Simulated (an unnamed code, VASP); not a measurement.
# HgBr (Kuzminite) in two plane-wave programs, part 2 of 2

One calculation is typed for both programs; each brings its own data sets and cutoff. How far apart do they land?

VASP 6.6.1 and the unnamed code.

So far: Starting point; the unnamed code: zone-centre phonons, PBEsol with D3(BJ).

The database entry behind the starting cell is an old determination (1926), so it need not match the best structure at ambient conditions.

## (3) VASP: zone-centre phonons, PBEsol with D3(BJ)

Level of this step: PBEsol with D3(BJ); plane waves and PAW (Hg, Br) (VASP).

The same cell, functional, mesh and smearing now go to VASP, with its own data sets and cutoff.

Lines of VASP's logs that name or quote its potential files are left out.

Input file INCAR:

```
SYSTEM = HgBr
PREC = Accurate
ENCUT = 450
EDIFF = 1E-08
NELM = 100
ISMEAR = 0
SIGMA = 0.03
LREAL = .FALSE.
ALGO = Normal
GGA = PS
IVDW = 12
NBANDS = 25
LORBIT = 11
LWAVE = .FALSE.
LCHARG = .FALSE.
KPAR = 4
IBRION = 6
NFREE = 2
POTIM = 0.015
NSW = 1
ISIF = 2
```

Input file POSCAR:

```
HgBr
1.0
   -2.2270254781      2.2270254781      5.5911919538
    2.2270254781     -2.2270254781      5.5911919538
    2.2270254781      2.2270254781     -5.5911919538
Hg Br
2 2
Direct
    0.8844463056      0.8844463056      0.0000000000
    0.1155536944      0.1155536944      0.0000000000
    0.6526672306      0.6526672306      0.0000000000
    0.3473327694      0.3473327694      0.0000000000
```

Input file KPOINTS:

```
Automatic mesh
0
Gamma
6 6 6
0 0 0
```

PAW data sets: Hg and Br (PBE family, release 64).

On the command line:

```bash
$ mpirun -np 4 vasp_std
```

Numbers of over 12 decimals in the logs are rounded to 6 here.

Log:

```text
[banner, memory and clock lines left out]
running    4 mpi-ranks, on    1 nodes
 distrk:  each k-point on    1 cores,    4 groups
 distr:  one band on    1 cores,    1 groups

 POSCAR found type information on POSCAR HgBr
 POSCAR found :  2 types and       4 ions
|                                                                             |
|               ----> ADVICE to this user running VASP <----                  |
|                                                                             |
|     You enforced a specific xc type in the INCAR file but a different       |
|     [... a line on the potential file left out ...]
|     I HOPE YOU KNOW WHAT YOU ARE DOING!                                     |
|                                                                             |

 LDA part: xc-table for (Slater+PW92), standard interpolation
 POSCAR, INCAR and KPOINTS ok, starting setup
 FFT: planning ... GRIDC
 FFT: planning ... GRID_SOFT
 FFT: planning ... GRID
 WAVECAR not read
 entering main loop
       N       E                     dE             d eps       ncg     rms          rms(c)
DAV:   1     0.255684047457E+03    0.25568E+03   -0.16644E+04  1500   0.123E+03
DAV:   2     0.855591036690E+01   -0.24713E+03   -0.24004E+03  1671   0.306E+02
DAV:   3    -0.677472075808E+01   -0.15331E+02   -0.15225E+02  1804   0.737E+01
DAV:   4    -0.691228323996E+01   -0.13756E+00   -0.13742E+00  1683   0.691E+00
DAV:   5    -0.691299112020E+01   -0.70788E-03   -0.70782E-03  1796   0.522E-01    0.980E+00
DAV:   6    -0.637318619796E+01    0.53980E+00   -0.10314E+00  1893   0.124E+01    0.714E+00
DAV:   7    -0.635164771513E+01    0.21538E-01   -0.48771E-01  1599   0.420E+00    0.300E+00
DAV:   8    -0.634761205922E+01    0.40357E-02   -0.89881E-02  1589   0.310E+00    0.454E-01
DAV:   9    -0.634565019712E+01    0.19619E-02   -0.12327E-02  1611   0.132E+00    0.144E-01
DAV:  10    -0.634565064712E+01   -0.44999E-06   -0.91803E-04  1703   0.236E-01    0.552E-02
DAV:  11    -0.634565327317E+01   -0.26261E-05   -0.21418E-04  1663   0.131E-01    0.382E-02
DAV:  12    -0.634565113130E+01    0.21419E-05   -0.35911E-05  1617   0.398E-02    0.124E-02
DAV:  13    -0.634565067603E+01    0.45527E-06   -0.31697E-06  1662   0.125E-02    0.386E-03
DAV:  14    -0.634565053884E+01    0.13719E-06   -0.73688E-07  1862   0.786E-03    0.892E-04
DAV:  15    -0.634565053155E+01    0.72901E-08   -0.11466E-07  1612   0.304E-03    0.974E-04
DAV:  16    -0.634565053170E+01   -0.15416E-09   -0.41568E-09   807   0.364E-04
   1 F= -.74945329E+01 E0= -.74945329E+01  d E =-.675286E-16
[... from here on, the cycles between the ionic steps are left out ...]
   2 F= -.74944496E+01 E0= -.74944496E+01  d E =-.975979E-16
   3 F= -.74944496E+01 E0= -.74944496E+01  d E =-.952266E-16
   4 F= -.74928137E+01 E0= -.74928137E+01  d E =-.141316E-20
   5 F= -.74928160E+01 E0= -.74928160E+01  d E =-.720934E-12
   6 F= -.74943346E+01 E0= -.74943346E+01  d E =-.101496E-15
   7 F= -.74943346E+01 E0= -.74943346E+01  d E =-.989595E-16
   8 F= -.74938795E+01 E0= -.74938795E+01  d E =-.107748E-18
 Finite differences progress:
  Degree of freedom:   4/  4
  Displacement:        1/  2
  Total:               7/  8
 bond charge predicted
       N       E                     dE             d eps       ncg     rms          rms(c)
DAV:   1    -0.634218854104E+01    0.28025E-02   -0.12443E+00  1500   0.464E+00    0.451E-01
DAV:   2    -0.634509253209E+01   -0.29040E-02   -0.31350E-02  1614   0.906E-01    0.163E-01
DAV:   3    -0.634501306633E+01    0.79466E-04   -0.26040E-04  1728   0.116E-01    0.989E-02
DAV:   4    -0.634498739913E+01    0.25667E-04   -0.14316E-04  1542   0.580E-02    0.249E-02
DAV:   5    -0.634498800726E+01   -0.60812E-06   -0.18613E-05  1579   0.210E-02    0.120E-02
DAV:   6    -0.634498751806E+01    0.48920E-06   -0.62472E-07  1773   0.485E-03    0.586E-03
DAV:   7    -0.634498734425E+01    0.17381E-06   -0.76113E-07  1539   0.401E-03    0.198E-03
DAV:   8    -0.634498734697E+01   -0.27139E-08   -0.93613E-08  1534   0.140E-03
   9 F= -.74938622E+01 E0= -.74938622E+01  d E =-.278374E-13
 Finite differences progress:
  Degree of freedom:   4/  4
  Displacement:        2/  2
  Total:               8/  8
```

OUTCAR, selected parts (step 3):

```text
ion  position               nearest neighbor table
   1  0.884  0.884  0.000-   2 2.58   3 2.59   4 3.18   4 3.18   4 3.18   4 3.18
   2  0.116  0.116  0.000-   1 2.58   4 2.59   3 3.18   3 3.18   3 3.18   3 3.18
   3  0.653  0.653  0.000-   1 2.59   2 3.18   2 3.18   2 3.18   2 3.18
   4  0.347  0.347  0.000-   2 2.59   1 3.18   1 3.18   1 3.18   1 3.18

  LATTYP: Found a body centered tetragonal cell.
 ALAT       =     4.4540509562
 C/A-ratio  =     2.5106097837

 Subroutine GETGRP returns: Found 16 space group operations
 (whereof 16 operations were pure point group operations)

The static configuration has the point symmetry D_4h.

 Found     30 irreducible k-points:

   k-points           NKPTS =     30   k-points in BZ     NKDIM =     30   number of bands    NBANDS=     25

   dimension x,y,z NGX =    48 NGY =   48 NGZ =   48
   dimension x,y,z NGXF=    96 NGYF=   96 NGZF=   96

   ENCUT  =  450.0 eV  33.07 Ry    5.75 a.u.  11.10 11.10 11.10*2*pi/ulx,y,z

   NELECT =      38.0000    total number of electrons

 k-points in reciprocal lattice and weights: Automatic mesh
   0.00000000  0.00000000  0.00000000       0.005
   0.16666667  0.00000000 -0.00000000       0.037
   0.33333333  0.00000000 -0.00000000       0.037
   0.50000000  0.00000000 -0.00000000       0.019
   0.16666667  0.16666667 -0.00000000       0.037
   0.33333333  0.16666667 -0.00000000       0.074
   0.50000000  0.16666667 -0.00000000       0.074
  -0.33333333  0.16666667  0.00000000       0.074
  -0.16666667  0.16666667  0.00000000       0.019
[...]
-0.33333333 -0.33333333  0.33333333       0.009
   0.50000000  0.50000000  0.50000000       0.005

 Edisp (eV)   -1.14889

 average (electrostatic) potential at core
       1 -41.0495       2 -41.0585       3 -64.1321       4 -64.1510

 E-fermi :   1.1373

 k-point     1 :       0.0000    0.0000    0.0000
  band No.  band energies     occupation
    ...
     15      -2.2096      2.00000
     16      -1.1849      2.00000
     17      -1.1849      2.00000
     18      -0.7684      2.00000
     19      -0.7684      2.00000
     20       3.5475      0.00000
     21       6.9728      0.00000
     22       6.9728      0.00000
     23       7.5236      0.00000
     24       7.6201      0.00000
    ...

 k-point     2 :       0.1667    0.0000   -0.0000
  band No.  band energies     occupation
    ...
     15      -1.9378      2.00000
     16      -1.0530      2.00000
     17      -0.7814      2.00000
     18      -0.5908      2.00000
     19      -0.0410      2.00000
     20       3.4642      0.00000
     21       5.5596      0.00000
     22       6.5561      0.00000
     23       7.5893      0.00000
     24       8.1349      0.00000
    ...

 k-point     3 :       0.3333    0.0000   -0.0000
  band No.  band energies     occupation
    ...
     15      -1.2205      2.00000
     16      -0.7068      2.00000
     17      -0.3305      2.00000
     18      -0.3145      2.00000
     19       0.8153      2.00000
     20       3.4520      0.00000
     21       4.3809      0.00000
     22       6.0066      0.00000
     23       6.6876      0.00000
     24       8.1231      0.00000
    ...

 Edisp (eV)   -1.14887

  Total      -0.01981    -0.01981    -0.16683     0.00000    -0.00000     0.00000
  in kB      -0.28620    -0.28620    -2.40978     0.00000    -0.00000     0.00000
  external pressure =       -0.99 kB  Pullay stress =        0.00 kB

  energy-cutoff  :      450.00
  volume of cell :      110.92
      direct lattice vectors                 reciprocal lattice vectors
    -2.227025478  2.227025478  5.591191954     0.000000000  0.224514719  0.089426370
     2.227025478 -2.227025478  5.591191954     0.224514719  0.000000000  0.089426370
     2.227025478  2.227025478 -5.591191954     0.224514719  0.224514719  0.000000000

 POSITION                                       TOTAL-FORCE (eV/Angst)
 -----------------------------------------------------------------------------------
      0.00000      0.00000      9.89022        -0.000000     -0.000000     -0.075139
      0.00000      0.00000      1.29217        -0.000000     -0.000000      0.008151
      0.00000      0.00000      7.28338         0.000000      0.000000      0.086788
      0.00000      0.00000      3.88401        -0.000000     -0.000000     -0.019800
 -----------------------------------------------------------------------------------
    total drift:                                0.000000      0.000000     -0.000055

  FREE ENERGIE OF THE ION-ELECTRON SYSTEM (eV)
  ---------------------------------------------------
  free  energy   TOTEN  =        -7.4938622435 eV

  energy  without entropy=       -7.4938622435  energy(sigma->0) =       -7.49386224

 Eigenvectors and eigenvalues of the dynamical matrix
 ----------------------------------------------------

   1 f  =    6.234380 THz    39.171768 2PiTHz  207.956547 cm-1    25.783314 meV
             X         Y         Z           dx          dy          dz
      0.000000  0.000000  9.890218    -0.000000    0.000000    0.591734
      0.000000  0.000000  1.292166    -0.000000    0.000000   -0.591734
      0.000000  0.000000  7.298376    -0.000000    0.000000   -0.387106
      0.000000  0.000000  3.884008     0.000000   -0.000000    0.387106

   2 f  =    4.466711 THz    28.065176 2PiTHz  148.993456 cm-1    18.472826 meV
             X         Y         Z           dx          dy          dz
      0.000000  0.000000  9.890218    -0.000000   -0.000000    0.377391
      0.000000  0.000000  1.292166    -0.000000   -0.000000    0.377391
      0.000000  0.000000  7.298376    -0.000000   -0.000000   -0.597977
      0.000000  0.000000  3.884008     0.000000    0.000000   -0.597977

   3 f  =    3.799275 THz    23.871547 2PiTHz  126.730164 cm-1    15.712531 meV
             X         Y         Z           dx          dy          dz
      0.000000  0.000000  9.890218    -0.000000   -0.000000   -0.387106
      0.000000  0.000000  1.292166    -0.000000   -0.000000    0.387106
      0.000000  0.000000  7.298376    -0.000000   -0.000000   -0.591734
      0.000000  0.000000  3.884008     0.000000    0.000000    0.591734

   4 f  =    2.935085 THz    18.441685 2PiTHz   97.903909 cm-1    12.138532 meV
             X         Y         Z           dx          dy          dz
      0.000000  0.000000  9.890218    -0.000438    0.002657   -0.000000
      0.000000  0.000000  1.292166     0.000438   -0.002657   -0.000000
      0.000000  0.000000  7.298376    -0.115019    0.697684   -0.000000
      0.000000  0.000000  3.884008     0.115019   -0.697684   -0.000000

   5 f  =    2.935085 THz    18.441685 2PiTHz   97.903909 cm-1    12.138532 meV
             X         Y         Z           dx          dy          dz
      0.000000  0.000000  9.890218    -0.002657   -0.000438   -0.000000
      0.000000  0.000000  1.292166     0.002657    0.000438    0.000000
      0.000000  0.000000  7.298376    -0.697684   -0.115019    0.000000
      0.000000  0.000000  3.884008     0.697684    0.115019    0.000000

   6 f  =    1.748405 THz    10.985550 2PiTHz   58.320501 cm-1     7.230817 meV
             X         Y         Z           dx          dy          dz
      0.000000  0.000000  9.890218     0.378720   -0.004321    0.000000
      0.000000  0.000000  1.292166     0.378720   -0.004321    0.000000
      0.000000  0.000000  7.298376    -0.597082    0.006813   -0.000000
      0.000000  0.000000  3.884008    -0.597082    0.006813    0.000000

   7 f  =    1.748405 THz    10.985550 2PiTHz   58.320501 cm-1     7.230817 meV
             X         Y         Z           dx          dy          dz
      0.000000  0.000000  9.890218    -0.004321   -0.378720    0.000000
      0.000000  0.000000  1.292166    -0.004321   -0.378720    0.000000
      0.000000  0.000000  7.298376     0.006813    0.597082    0.000000
      0.000000  0.000000  3.884008     0.006813    0.597082    0.000000

   8 f  =    0.968008 THz     6.082172 2PiTHz   32.289261 cm-1     4.003356 meV
             X         Y         Z           dx          dy          dz
      0.000000  0.000000  9.890218    -0.035790    0.706195    0.000000
      0.000000  0.000000  1.292166     0.035790   -0.706195    0.000000
      0.000000  0.000000  7.298376     0.000136   -0.002689    0.000000
      0.000000  0.000000  3.884008    -0.000136    0.002689    0.000000

   9 f  =    0.968008 THz     6.082172 2PiTHz   32.289261 cm-1     4.003356 meV
             X         Y         Z           dx          dy          dz
      0.000000  0.000000  9.890218     0.706195    0.035790    0.000000
      0.000000  0.000000  1.292166    -0.706195   -0.035790   -0.000000
      0.000000  0.000000  7.298376    -0.002689   -0.000136    0.000000
      0.000000  0.000000  3.884008     0.002689    0.000136   -0.000000

  10 f/i=    0.000103 THz     0.000645 2PiTHz    0.003423 cm-1     0.000424 meV
             X         Y         Z           dx          dy          dz
      0.000000  0.000000  9.890218    -0.000000   -0.000000   -0.597977
      0.000000  0.000000  1.292166    -0.000000   -0.000000   -0.597977
      0.000000  0.000000  7.298376    -0.000000   -0.000000   -0.377391
      0.000000  0.000000  3.884008    -0.000000   -0.000000   -0.377391

  11 f/i=    0.003919 THz     0.024623 2PiTHz    0.130722 cm-1     0.016207 meV
             X         Y         Z           dx          dy          dz
      0.000000  0.000000  9.890218    -0.551265    0.229478   -0.000000
      0.000000  0.000000  1.292166    -0.551265    0.229478   -0.000000
      0.000000  0.000000  7.298376    -0.349659    0.145554   -0.000000
      0.000000  0.000000  3.884008    -0.349659    0.145554   -0.000000

  12 f/i=    0.003919 THz     0.024623 2PiTHz    0.130722 cm-1     0.016207 meV
             X         Y         Z           dx          dy          dz
      0.000000  0.000000  9.890218    -0.229478   -0.551265    0.000000
      0.000000  0.000000  1.292166    -0.229478   -0.551265    0.000000
      0.000000  0.000000  7.298376    -0.145554   -0.349659    0.000000
      0.000000  0.000000  3.884008    -0.145554   -0.349659    0.000000

 ELASTIC MODULI CONTR FROM IONIC RELAXATION (kBar)
 Direction    XX          YY          ZZ          XY          YZ          ZX
 --------------------------------------------------------------------------------
 XX         -14.3406    -14.3406    -47.5696      0.0000      0.0000      0.0000
 YY         -14.3406    -14.3406    -47.5696      0.0000      0.0000      0.0000
 ZZ         -47.5696    -47.5696  -1011.6042      0.0000      0.0000     -0.0000
 XY           0.0000      0.0000      0.0000      0.0000      0.0000      0.0000
 YZ           0.0000      0.0000      0.0000      0.0000     -5.4136      0.0000
 ZX           0.0000      0.0000     -0.0000      0.0000      0.0000     -5.4136
 --------------------------------------------------------------------------------

 total charge
# of ion       s       p       d       tot
------------------------------------------
    1        0.800   0.269   9.374  10.442
    2        0.800   0.269   9.374  10.442
    3        1.615   3.177   0.020   4.812
    4        1.615   3.177   0.020   4.812
--------------------------------------------------
tot          4.830   6.890  18.789  30.508

[... 3 further parts left out ...]
```

CONTCAR:

```
HgBr
   1.00000000000000
    -2.2270254780999998    2.2270254780999998    5.5911919538000001
     2.2270254780999998   -2.2270254780999998    5.5911919538000001
     2.2270254780999998    2.2270254780999998   -5.5911919538000001
  Hg              Br
     2     2
Direct
     0.8844463056000009    0.8844463056000009    0.0000000000000000
     0.1155536943999991    0.1155536943999991    0.0000000000000000
     0.6513258350510795    0.6513258350510795    0.0000000000000000
     0.3473327693999977    0.3473327693999977    0.0000000000000000
```

## (4) Comparison

Known differences besides the PAW data sets themselves: the data sets hold 54 valence electrons in the unnamed code (default PAW (the set named soft_2) files) and 38 in VASP; the cutoff is 420 eV in the unnamed code and 450 eV in VASP; the unnamed code makes its cores anew for this functional, VASP keeps those of its PBE data sets; VASP leaves aspherical gradient terms in its spheres out (LASPH is not set), the unnamed code keeps them; the unnamed code takes the dispersion share of the force constants at frozen C6 weights, VASP differentiates the full forces; VASP uses finite displacements, the unnamed code perturbation theory. Total energies have different zeros and are not compared.

Both answers:

```tsv
quantity	unnamed code	VASP	difference
mode 4 to 5 (cm⁻¹)	34.2	32.3	+1.9
mode 6 to 7 (cm⁻¹)	58.1	58.3	-0.36 %
mode 8 to 9 (cm⁻¹)	97.6	97.9	-0.30 %
mode 10 (cm⁻¹)	124.1	126.7	-2.08 %
mode 11 (cm⁻¹)	145.3	149.0	-2.45 %
mode 12 (cm⁻¹)	202.7	208.0	-2.51 %
```

## (5) Outcome

| Property | Result |
| --- | --- |
| difference in mode 4 to 5 (zone-centre phonons, PBEsol with D3(BJ)) | 1.9 cm⁻¹ |
| difference in mode 12 (zone-centre phonons, PBEsol with D3(BJ)) | -2.5 % |

In words: The difference in mode 4 to 5 is 1.9 cm⁻¹ (zone-centre phonons, PBEsol with D3(BJ)). Among the rows given in per cent, the largest difference of the zone-centre phonons, PBEsol with D3(BJ) pair is in mode 12, -2.5 %. Differences of this kind measure data sets and numerical settings, not the functional's error against experiment.

[Lines on the potential files, build, host, timing and source positions are cut from VASP's logs without a mark.]

[Logs are printed without paths, hosts, clocks, repeated set-up lines and the standing remarks that a program may print on its own settings, such as how far it seeks lower states.]

[Hosts, paths, dates, database ids (printed as entryN), source tags and the programs' standing remarks are cut or masked in the printed files.]
